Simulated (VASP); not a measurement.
# La2MgGeO6 (R3) in VASP: a series of runs

La2MgGeO6 is run at these levels: r2SCAN; tasks: single point.

Everything below comes from runs of VASP 6.6.1. Logs are shortened: lines on timing, memory, paths and dates and some standing lists are left out, and cuts for length are marked.

### Step 1. The cell of the first run

The structure is trigonal, space group R3 (No. 146). Conventional cell: a = 5.495 Å, b = 5.495 Å, c = 13.287 Å, α = 90.00°, β = 90.00°, γ = 120.00°. La (site symmetry 3) has 12 O at 2.43 to 3.07 Å and 4 Mg at 3.30 to 3.37 Å and 4 Ge at 3.31 to 3.36 Å within 3.4 Å. Within 3.4 Å of La (site symmetry 3) lie 12 O at 2.48 to 3.02 Å and 4 Mg at 3.30 to 3.37 Å and 4 Ge at 3.34 to 3.39 Å. Ge (site symmetry 3) has 6 O at 1.85 to 1.86 Å within 2.5 Å. Within 2.7 Å of Mg (site symmetry 3) lie 6 O at 2.03 to 2.08 Å. O (site symmetry 1) has 1 Ge at 1.85 Å and 1 Mg at 2.03 Å and 4 La at 2.48 to 3.02 Å and 8 O at 2.55 to 2.92 Å within 3.1 Å. Within 3.1 Å of O (site symmetry 1) lie 1 Ge at 1.86 Å and 1 Mg at 2.08 Å and 4 La at 2.43 to 3.07 Å and 8 O at 2.55 to 2.97 Å.

### Step 2. Single point, r2SCAN

File POSCAR:

```
La2MgGeO6
1.0
    2.7474000000      1.5862110000      4.4289040000
   -2.7474000000      1.5862110000      4.4289040000
    0.0000000000     -3.1724210000      4.4289040000
La Ge Mg O
2 1 1 6
Direct
    0.7520000000      0.7520000000      0.7520000000
    0.2480000000      0.2480000000      0.2480000000
    0.5030000000      0.5030000000      0.5030000000
    0.0000000000      0.0000000000      0.0000000000
    0.6900000000      0.2550000000      0.7890000000
    0.7890000000      0.6900000000      0.2550000000
    0.2550000000      0.7890000000      0.6900000000
    0.2080000000      0.3240000000      0.7350000000
    0.7350000000      0.2080000000      0.3240000000
    0.3240000000      0.7350000000      0.2080000000
```

File INCAR.step1:

```
PREC = Accurate
ENCUT = 520
ISMEAR = -1
SIGMA = 0.1
LREAL = F
LASPH = T
NELM = 80
NBANDS = 48
GGA = PE
ALGO = Normal
EDIFF = 1E-4
LWAVE = T
LCHARG = F
```

File INCAR.step2:

```
PREC = Accurate
ENCUT = 520
EDIFF = 1E-7
ISMEAR = -1
SIGMA = 0.1
LREAL = F
LASPH = T
NELM = 80
ALGO = Normal
ISIF = 2
LWAVE = F
LCHARG = T
METAGGA = R2SCAN
LMIXTAU = T
LELF = T
LVHAR = T
NBANDS = 48
ISTART = 1
```

File KPOINTS:

```
regular mesh
0
Gamma
  4 4 4
```

Potentials or basis: VASP PAW PBE potentials, release 64 (La, Ge_d, Mg, O).

On the command line:

```bash
$ cat potpaw_PBE.64/La/POTCAR potpaw_PBE.64/Ge_d/POTCAR potpaw_PBE.64/Mg/POTCAR potpaw_PBE.64/O/POTCAR > POTCAR
$ cp INCAR.step1 INCAR
$ mpirun -np 1 vasp_std > vasp.out
$ cp INCAR.step2 INCAR
$ mpirun -np 1 vasp_std > vasp.out
```

OUTCAR:

```text
PREC = Accurate
   ENCUT = 520
   EDIFF = 1E-7
   ISMEAR = -1
   LREAL = F
   LASPH = T
   NELM = 80
   ISIF = 2
   METAGGA = R2SCAN
   ISTART = 1

 ion  position               nearest neighbor table
   1  0.752  0.752  0.752-  10 2.43   9 2.43   8 2.43   6 2.69   7 2.69   5 2.69   6 2.79   5 2.79
                             7 2.79   4 3.30   4 3.37   4 3.37   4 3.37
   2  0.248  0.248  0.248-   5 2.48   7 2.48   6 2.48   8 2.72   9 2.72  10 2.72   8 2.77  10 2.77
                             9 2.77   4 3.30   4 3.37   4 3.37   4 3.37
   3  0.503  0.503  0.503-   6 1.85   5 1.85   7 1.85   8 1.86  10 1.86   9 1.86
   4  0.000  0.000  0.000-   6 2.03   7 2.03   5 2.03   8 2.08   9 2.08  10 2.08   1 3.30   2 3.30
                             1 3.37   2 3.37   1 3.37   1 3.37   2 3.37   2 3.37
   5  0.690  0.255  0.789-   3 1.85   4 2.03   2 2.48   1 2.69   1 2.79
   6  0.789  0.690  0.255-   3 1.85   4 2.03   2 2.48   1 2.69   1 2.79
   7  0.255  0.789  0.690-   3 1.85   4 2.03   2 2.48   1 2.69   1 2.79
   8  0.208  0.324  0.735-   3 1.86   4 2.08   1 2.43   2 2.72   2 2.77
   9  0.735  0.208  0.324-   3 1.86   4 2.08   1 2.43   2 2.72   2 2.77
  10  0.324  0.735  0.208-   3 1.86   4 2.08   1 2.43   2 2.72   2 2.77

  LATTYP: Found a trigonal (rhomboedric) cell.
 ALAT       =     5.4478860797
 COS(alpha) =     0.4913515230

  Lattice vectors:

 A1 = (   2.7474000000,   1.5862110000,   4.4289040000)
 A2 = (  -2.7474000000,   1.5862110000,   4.4289040000)
 A3 = (   0.0000000000,  -3.1724210000,   4.4289040000)

Analysis of symmetry for initial positions (statically):
=====================================================================
 Subroutine PRICEL returns:
 Original cell was already a primitive cell.

 Routine SETGRP: Setting up the symmetry group for a
 trigonal (rhombohedral) supercell.

 Subroutine GETGRP returns: Found  3 space group operations
 (whereof  3 operations were pure point group operations)
 out of a pool of 12 trial point group operations.

The static configuration has the point symmetry C_3 .

Analysis of symmetry for dynamics (positions and initial velocities):
=====================================================================
 Subroutine PRICEL returns:
 Original cell was already a primitive cell.

 Routine SETGRP: Setting up the symmetry group for a
 trigonal (rhombohedral) supercell.

 Subroutine GETGRP returns: Found  3 space group operations
 (whereof  3 operations were pure point group operations)
 out of a pool of 12 trial point group operations.

The dynamic configuration has the point symmetry C_3 .

 Subroutine INISYM returns: Found  3 space group operations
 (whereof  3 operations are pure point group operations),
 and found     1 'primitive' translations

----------------------------------------------------------------------------------------

                                     Primitive cell

  volume of cell :     115.8058

  direct lattice vectors                    reciprocal lattice vectors
     2.747400000  1.586211000  4.428904000     0.181990245  0.105072214  0.075263157
    -2.747400000  1.586211000  4.428904000    -0.181990245  0.105072214  0.075263157
     0.000000000 -3.172421000  4.428904000     0.000000000 -0.210144428  0.075263181

  length of vectors
     5.447886080  5.447886080  5.447884511     0.223215507  0.223215507  0.223215651

  position of ions in fractional coordinates (direct lattice)
     0.752000000  0.752000000  0.752000000
     0.248000000  0.248000000  0.248000000
     0.503000000  0.503000000  0.503000000
     0.000000000  0.000000000  0.000000000
     0.690000000  0.255000000  0.789000000
     0.789000000  0.690000000  0.255000000
     0.255000000  0.789000000  0.690000000
     0.208000000  0.324000000  0.735000000
     0.735000000  0.208000000  0.324000000
     0.324000000  0.735000000  0.208000000

  ion indices of the primitive-cell ions
   primitive index   ion index
                 1           1
                 2           2
                 3           3
                 4           4
                 5           5
                 6           6
                 7           7
                 8           8
                 9           9
                10          10

----------------------------------------------------------------------------------------

 KPOINTS: regular mesh

Automatic generation of k-mesh.
 Grid dimensions read from file:
 generate k-points for:    4    4    4

 Generating k-lattice:

  Cartesian coordinates                     Fractional coordinates (reciprocal lattice)
     0.045497561  0.026268054  0.018815789     0.250000000  0.000000000 -0.000000000
    -0.045497561  0.026268054  0.018815789     0.000000000  0.250000000 -0.000000000
     0.000000000 -0.052536107  0.018815795     0.000000000  0.000000000  0.250000000

  Length of vectors
     0.055803877  0.055803877  0.055803913

  Shift w.r.t. Gamma in fractional coordinates (k-lattice)
     0.000000000  0.000000000  0.000000000

 Subroutine IBZKPT returns following result:
 ===========================================

 Found     14 irreducible k-points:

 Following reciprocal coordinates:
            Coordinates               Weight
  0.000000  0.000000  0.000000      1.000000
  0.250000 -0.000000  0.000000      6.000000
  0.500000 -0.000000  0.000000      3.000000
  0.250000  0.250000  0.000000      6.000000
  0.500000  0.250000  0.000000      6.000000
  0.500000 -0.000000 -0.250000      6.000000
 -0.250000  0.250000  0.000000      6.000000
  0.500000  0.500000  0.000000      3.000000
  0.250000  0.250000  0.250000      2.000000
  0.500000  0.250000  0.250000      6.000000
 -0.250000  0.250000  0.250000      6.000000
  0.500000  0.500000  0.250000      6.000000
 -0.250000  0.500000  0.250000      6.000000
  0.500000  0.500000  0.500000      1.000000
   k-points           NKPTS =     14   k-points in BZ     NKDIM =     14   number of bands    NBANDS=     48
   number of dos      NEDOS =    301   number of ions     NIONS =     10
   total plane-waves  NPLWV =  74088
   dimension x,y,z NGX =    42 NGY =   42 NGZ =   42
   dimension x,y,z NGXF=    84 NGYF=   84 NGZF=   84
   ions per type =               2   1   1   6
   NGX,Y,Z   is equivalent  to a cutoff of  12.82, 12.82, 12.82 a.u.
[... 8 lines left out ...]
   LASPH  =      T    aspherical Exc in radial PAW
   ENCUT  =  520.0 eV  38.22 Ry    6.18 a.u.  10.13 10.13 10.13*2*pi/ulx,y,z
   NELM   =     80;   NELMIN=  2; NELMDL=  0     # of ELM steps
   EDIFF  = 0.1E-06   stopping-criterion for ELM
   LREAL  =      F    real-space projection
   EDIFFG = 0.1E-05   stopping-criterion for IOM
   NSW    =      0    number of steps for IOM
   IBRION =     -1    ionic relax: 0-MD 1-quasi-New 2-CG
   NFREE  =      0    steps in history (QN), initial steepest desc. (CG)
   ISIF   =      2    stress and relaxation
   ISYM   =      2    0-nonsym 1-usesym 2-fastsym
   POTIM  = 0.5000    time-step for ionic-motion
   TEBEG  =    0.0;   TEEND  =   0.0 temperature during run
   PSTRESS=    0.0 pullay stress
   NELECT =      74.0000    total number of electrons
   NUPDOWN=      -1.0000    fix difference up-down
   EMIN   =  10.00;   EMAX   =-10.00  energy-range for DOS
   EFERMI =   0.00;   METHOD = LEGACY
   ISMEAR =    -1;   SIGMA  =   0.10  broadening in eV -4-tet -1-fermi 0-gaus
   EFERMI_NEDOS =   21; number of points for ismear=-14 and -15
   IALGO  =     38    algorithm
   IMIX   =      4    mixing-type and parameters
     AMIX     =   0.40;   BMIX     =  1.00
     AMIX_MAG =   1.60;   BMIX_MAG =  1.00
  volume/ion in A,a.u.               =      11.58        78.15
  Fermi-wavevector in a.u.,A,eV,Ry     =   1.410074  2.664654 27.052591  1.988309
  Thomas-Fermi vector in A             =   2.532065
   LORBIT       =      0    0 simple, 1 ext, 2 COOP (PROOUT), +10 PAW based schemes
   METAGGA = R2SCAN    functional components
   LHFCALC =     F    Hartree Fock is set to
   AEXX    =    0.0000 exact exchange contribution
   IVDW    =     0    specifies the selected vdW correction
   LEPSILON=     F    determine dielectric tensor
   LRPA    =     F    only Hartree local field effects (RPA)
 non-spin polarized calculation
  energy-cutoff  :      520.00
  volume of cell :      115.81
 maximum number of plane-waves:      3131
 NGX is ok and might be reduce to    42
   NGX = 21   NGY = 21   NGZ = 21

 number of electron      74.0000006 magnetization

 Free energy of the ion-electron system (eV)
  ---------------------------------------------------
  ext. energy  EPLUGINS =         0.00000000
  ---------------------------------------------------
  free energy    TOTEN  =      -144.67841102 eV

  energy without entropy =     -144.67841102  energy(sigma->0) =     -144.67841102

 E-fermi :   8.8660     XC(G=0): -12.3170

 val. band max:        6.4787766058   @ k =   0.5000  -0.0000   0.0000
 cond. band min:      11.2418667643   @ k =   0.0000   0.0000   0.0000
 fundamental gap:      4.7630901585
 Fermi energy:         8.8659695084

 k-point     1 :       0.0000    0.0000    0.0000
  band No.  band energies     occupation
      1     -24.7264      2.00000
      2     -24.4547      2.00000
      3     -17.2086      2.00000
      4     -17.2086      2.00000
      5     -16.8514      2.00000
      6     -16.8325      2.00000
[... 40 lines left out ...]
     47      12.1049      0.00000
     48      12.1613      0.00000

 k-point     2 :       0.2500   -0.0000    0.0000
  band No.  band energies     occupation
      1     -24.7017      2.00000
      2     -24.4718      2.00000
      3     -17.2095      2.00000
      4     -17.2077      2.00000
      5     -16.8511      2.00000
      6     -16.8322      2.00000
[... 40 lines left out ...]
     47      12.0881      0.00000
     48      12.1342      0.00000

 k-point     3 :       0.5000   -0.0000    0.0000
  band No.  band energies     occupation
      1     -24.6723      2.00000
      2     -24.4934      2.00000
      3     -17.2104      2.00000
      4     -17.2068      2.00000
      5     -16.8508      2.00000
      6     -16.8319      2.00000
[... 40 lines left out ...]
     47      12.0554      0.00000
     48      12.0989      0.00000

 k-point     4 :       0.2500    0.2500    0.0000
  band No.  band energies     occupation
      1     -24.6975      2.00000
      2     -24.4728      2.00000
      3     -17.2116      2.00000
      4     -17.2064      2.00000
      5     -16.8506      2.00000
      6     -16.8320      2.00000
[... 448 lines left out ...]
     47      12.0347      0.00000
     48      12.0916      0.00000

 k-point    13 :      -0.2500    0.5000    0.2500
  band No.  band energies     occupation
      1     -24.6690      2.00000
      2     -24.4898      2.00000
      3     -17.2125      2.00000
      4     -17.2068      2.00000
      5     -16.8498      2.00000
      6     -16.8311      2.00000
[... 40 lines left out ...]
     47      12.0540      0.00000
     48      12.1014      0.00000

 k-point    14 :       0.5000    0.5000    0.5000
  band No.  band energies     occupation
      1     -24.6728      2.00000
      2     -24.4923      2.00000
      3     -17.2101      2.00000
      4     -17.2101      2.00000
      5     -16.8486      2.00000
      6     -16.8320      2.00000
[... 40 lines left out ...]
     47      12.0324      0.00000
     48      12.1248      0.00000

------------------------ aborting loop because EDIFF is reached ----------------------------------------

  FORCE on cell =-STRESS in cart. coord.  units (eV):
  Direction    XX          YY          ZZ          XY          YZ          ZX
  --------------------------------------------------------------------------------------
  -------------------------------------------------------------------------------------
  Total        2.3539261      2.3539217      3.5543867     -0.0000008      0.0000003      0.0000000
  in kB       32.5666527     32.5665926     49.1750700     -0.0000104      0.0000037      0.0000000
  external PRESSURE =      38.1027718 kB  Pullay stress =       0.0000000 kB

 VOLUME and BASIS-vectors are now :
 -----------------------------------------------------------------------------
  energy-cutoff  :      520.00
  volume of cell :      115.81
      direct lattice vectors                 reciprocal lattice vectors
     2.747400000  1.586211000  4.428904000     0.181990245  0.105072214  0.075263157
    -2.747400000  1.586211000  4.428904000    -0.181990245  0.105072214  0.075263157
     0.000000000 -3.172421000  4.428904000     0.000000000 -0.210144428  0.075263181

 POSITION                                       TOTAL-FORCE (eV/Angst)
 -----------------------------------------------------------------------------------
      0.00000      0.00000      9.99161         0.000000      0.000000      0.003065
      0.00000      0.00000      3.29510         0.000000      0.000000      0.284587
      0.00000      0.00000      6.68322         0.000000     -0.000000     -0.657954
      0.00000      0.00000      0.00000         0.000000      0.000000      0.265344
      1.19512     -1.00407      7.67972         0.213540     -0.474769      0.923812
      0.27199      1.53704      7.67972         0.304392      0.422316      0.923812
     -1.46711     -0.53297      7.67972        -0.517932      0.052453      0.923812
     -0.31870     -1.48787      5.61142         0.043589     -1.138160     -0.888826
      1.44788      0.46793      5.61142         0.963882      0.606830     -0.888826
     -1.12918      1.01993      5.61142        -1.007471      0.531331     -0.888826
 -----------------------------------------------------------------------------------
    total drift:                               -0.000013     -0.000002      0.013498

  FREE ENERGIE OF THE ION-ELECTRON SYSTEM (eV)
  ---------------------------------------------------
  free  energy   TOTEN  =      -144.6784110157 eV

  energy  without entropy=     -144.6784110156  energy(sigma->0) =     -144.67841102
```

Run time: 22 min. Hardware: 1 thread of Intel Xeon 8259CL, shared host; peak memory 0.31 GiB.

Results:

```
Free energy            : -144.6784 eV
Pressure               : 3.8 GPa
Largest force          : 1.445 eV/Å
Band gap on the k mesh : 4.76 eV (least direct gap 4.93 eV)
```

Forces in eV/Å, atoms in the order of the input:
```
La   0.000  0.000  0.003
La   0.000  0.000  0.285
Ge   0.000  0.000 -0.658
Mg   0.000  0.000  0.265
O    0.214 -0.475  0.924
O    0.304  0.422  0.924
O   -0.518  0.052  0.924
O    0.044 -1.138 -0.889
O    0.964  0.607 -0.889
O   -1.007  0.531 -0.889
```

Caveat: the cell stands under pressure; the PAW data sets were made with another functional, which shifts forces and pressure a little; spin-orbit coupling is left out, which moves the levels of the heavy elements.

### Step 3. Single point, r2SCAN

POSCAR is that of step 2.

File INCAR.step1:

```
SYSTEM = La2MgGeO6
PREC = Accurate
ENCUT = 520
ISMEAR = -1
SIGMA = 0.1
LREAL = .False.
LASPH = .True.
NELM = 80
NBANDS = 48
GGA = PE
ALGO = Normal
EDIFF = 1E-4
LWAVE = .True.
LCHARG = .False.
```

File INCAR.step2:

```
SYSTEM = La2MgGeO6
PREC = Accurate
ENCUT = 520
EDIFF = 1E-6
ISMEAR = -1
SIGMA = 0.1
LREAL = .False.
LASPH = .True.
NELM = 80
ALGO = Normal
ISIF = 2
LWAVE = .False.
LCHARG = .True.
METAGGA = R2SCAN
LMIXTAU = .True.
LELF = .True.
LVHAR = .True.
NBANDS = 48
ISTART = 1
```

File KPOINTS:

```
Automatic mesh
0
Gamma
  4 4 4
  0 0 0
```

Potentials or basis: VASP PAW PBE potentials, release 64 (La, Ge_d, Mg, O).

On the command line:

```bash
$ cat potpaw_PBE.64/La/POTCAR potpaw_PBE.64/Ge_d/POTCAR potpaw_PBE.64/Mg/POTCAR potpaw_PBE.64/O/POTCAR > POTCAR
$ cp INCAR.step1 INCAR
$ mpirun -np 1 vasp_std > vasp.out
$ cp INCAR.step2 INCAR
$ mpirun -np 1 vasp_std > vasp.out
```

Run time: 17 min. Hardware: 1 thread of Intel Xeon 8259CL, shared host; peak memory 0.31 GiB.

The run converged. Its results:

| Property | Result |
| --- | --- |
| Free energy | -144.6784 eV |
| Pressure | 3.8 GPa |
| Largest force | 1.445 eV/Å |
| Band gap on the k mesh | 4.76 eV (least direct gap 4.93 eV) |

Forces in eV/Å, atoms in the order of the input:
```
La   0.000  0.000  0.003
La   0.000  0.000  0.285
Ge   0.000  0.000 -0.658
Mg   0.000  0.000  0.265
O    0.213 -0.475  0.924
O    0.304  0.422  0.924
O   -0.518  0.052  0.924
O    0.044 -1.138 -0.889
O    0.964  0.607 -0.889
O   -1.007  0.531 -0.889
```

Stress tensor (GPa, compression positive):
```
3.27 0.00 0.00
0.00 3.27 0.00
0.00 0.00 4.93
```

Levels at points of the mesh, in eV from the valence-band top:
```tsv
k point	band 33	band 34	band 35	band 36	band 37	band 38	band 39	band 40	band 41	band 42
(0.00, 0.00, 0.00)	-0.44	-0.44	-0.32	-0.32	-0.17	4.76	4.76	5.27	5.28	5.28
(0.50, 0.00, 0.00)	-0.74	-0.66	-0.40	-0.39	0.00	5.12	5.15	5.24	5.25	5.30
(0.50, 0.50, 0.00)	-1.14	-0.91	-0.85	-0.78	-0.02	5.18	5.19	5.20	5.29	5.34
(0.50, 0.50, 0.50)	-0.78	-0.78	-0.75	-0.56	-0.56	5.22	5.22	5.25	5.35	5.35
```

Caveat: the cell stands under pressure; the PAW data sets were made with another functional, which shifts forces and pressure a little; spin-orbit coupling is left out, which moves the levels of the heavy elements.

### Step 4. Single point, r2SCAN

POSCAR is that of step 3.

File INCAR.step1:

```
PREC = Accurate
ENCUT = 520
ISMEAR = -1
SIGMA = 0.1
LREAL = F
LASPH = T
NELM = 100
NBANDS = 48
ISYM = 0
GGA = PE
ALGO = Normal
EDIFF = 1E-4
LWAVE = T
LCHARG = F
```

File INCAR.step2:

```
PREC = Accurate
ENCUT = 520
EDIFF = 1E-7
ISMEAR = -1
SIGMA = 0.1
LREAL = F
LASPH = T
NELM = 100
ALGO = Normal
ISIF = 2
LWAVE = F
LCHARG = F
METAGGA = R2SCAN
LMIXTAU = T
NBANDS = 48
ISYM = 0
ISTART = 1
```

File KPOINTS:

```
regular mesh
0
Gamma
  4 4 4
```

On the command line:

```bash
$ cat potpaw_PBE.64/La/POTCAR potpaw_PBE.64/Ge_d/POTCAR potpaw_PBE.64/Mg/POTCAR potpaw_PBE.64/O/POTCAR > POTCAR
$ cp INCAR.step1 INCAR
$ mpirun -np 1 vasp_std > vasp.out
$ cp INCAR.step2 INCAR
$ mpirun -np 1 vasp_std > vasp.out
```

Wall time 55 min (1 thread of Intel Xeon 8259CL, shared host); peak memory 0.39 GiB.

Results (log left out):

| Item | Value |
| --- | --- |
| Free energy | -144.6784 eV |
| Pressure | 3.8 GPa |
| Largest force | 1.445 eV/Å |
| Band gap on the k mesh | 4.76 eV (least direct gap 4.93 eV) |

Forces in eV/Å, atoms in the order of the input:
```
La   0.000  0.000  0.003
La   0.000  0.000  0.285
Ge   0.000  0.000 -0.658
Mg   0.000  0.000  0.265
O    0.214 -0.475  0.924
O    0.304  0.422  0.924
O   -0.518  0.052  0.924
O    0.044 -1.138 -0.889
O    0.964  0.607 -0.889
O   -1.007  0.531 -0.889
```

Stress tensor (GPa, compression positive):
```
3.26 0.00 0.00
0.00 3.26 0.00
0.00 0.00 4.92
```

Levels at points of the mesh, in eV from the valence-band top:
```
           k point  band 34  band 35  band 36  band 37  band 38  band 39  band 40  band 41
(0.00, 0.00, 0.00)    -0.44    -0.32    -0.32    -0.17     4.76     4.76     5.27     5.28
(0.50, 0.00, 0.00)    -0.66    -0.40    -0.39     0.00     5.12     5.15     5.24     5.25
(0.00, 0.50, 0.00)    -0.66    -0.40    -0.39     0.00     5.12     5.15     5.24     5.25
(0.00, 0.00, 0.50)    -0.66    -0.40    -0.39     0.00     5.12     5.15     5.24     5.25
(0.50, 0.50, 0.00)    -0.91    -0.85    -0.78    -0.02     5.18     5.19     5.20     5.29
(0.50, 0.00, 0.50)    -0.91    -0.85    -0.78    -0.02     5.18     5.19     5.20     5.29
(0.00, 0.50, 0.50)    -0.91    -0.85    -0.78    -0.02     5.18     5.19     5.20     5.29
(0.50, 0.50, 0.50)    -0.78    -0.75    -0.56    -0.56     5.22     5.22     5.25     5.35
```

Caveat: the cell stands under pressure; the PAW data sets were made with another functional, which shifts forces and pressure a little; spin-orbit coupling is left out, which moves the levels of the heavy elements.
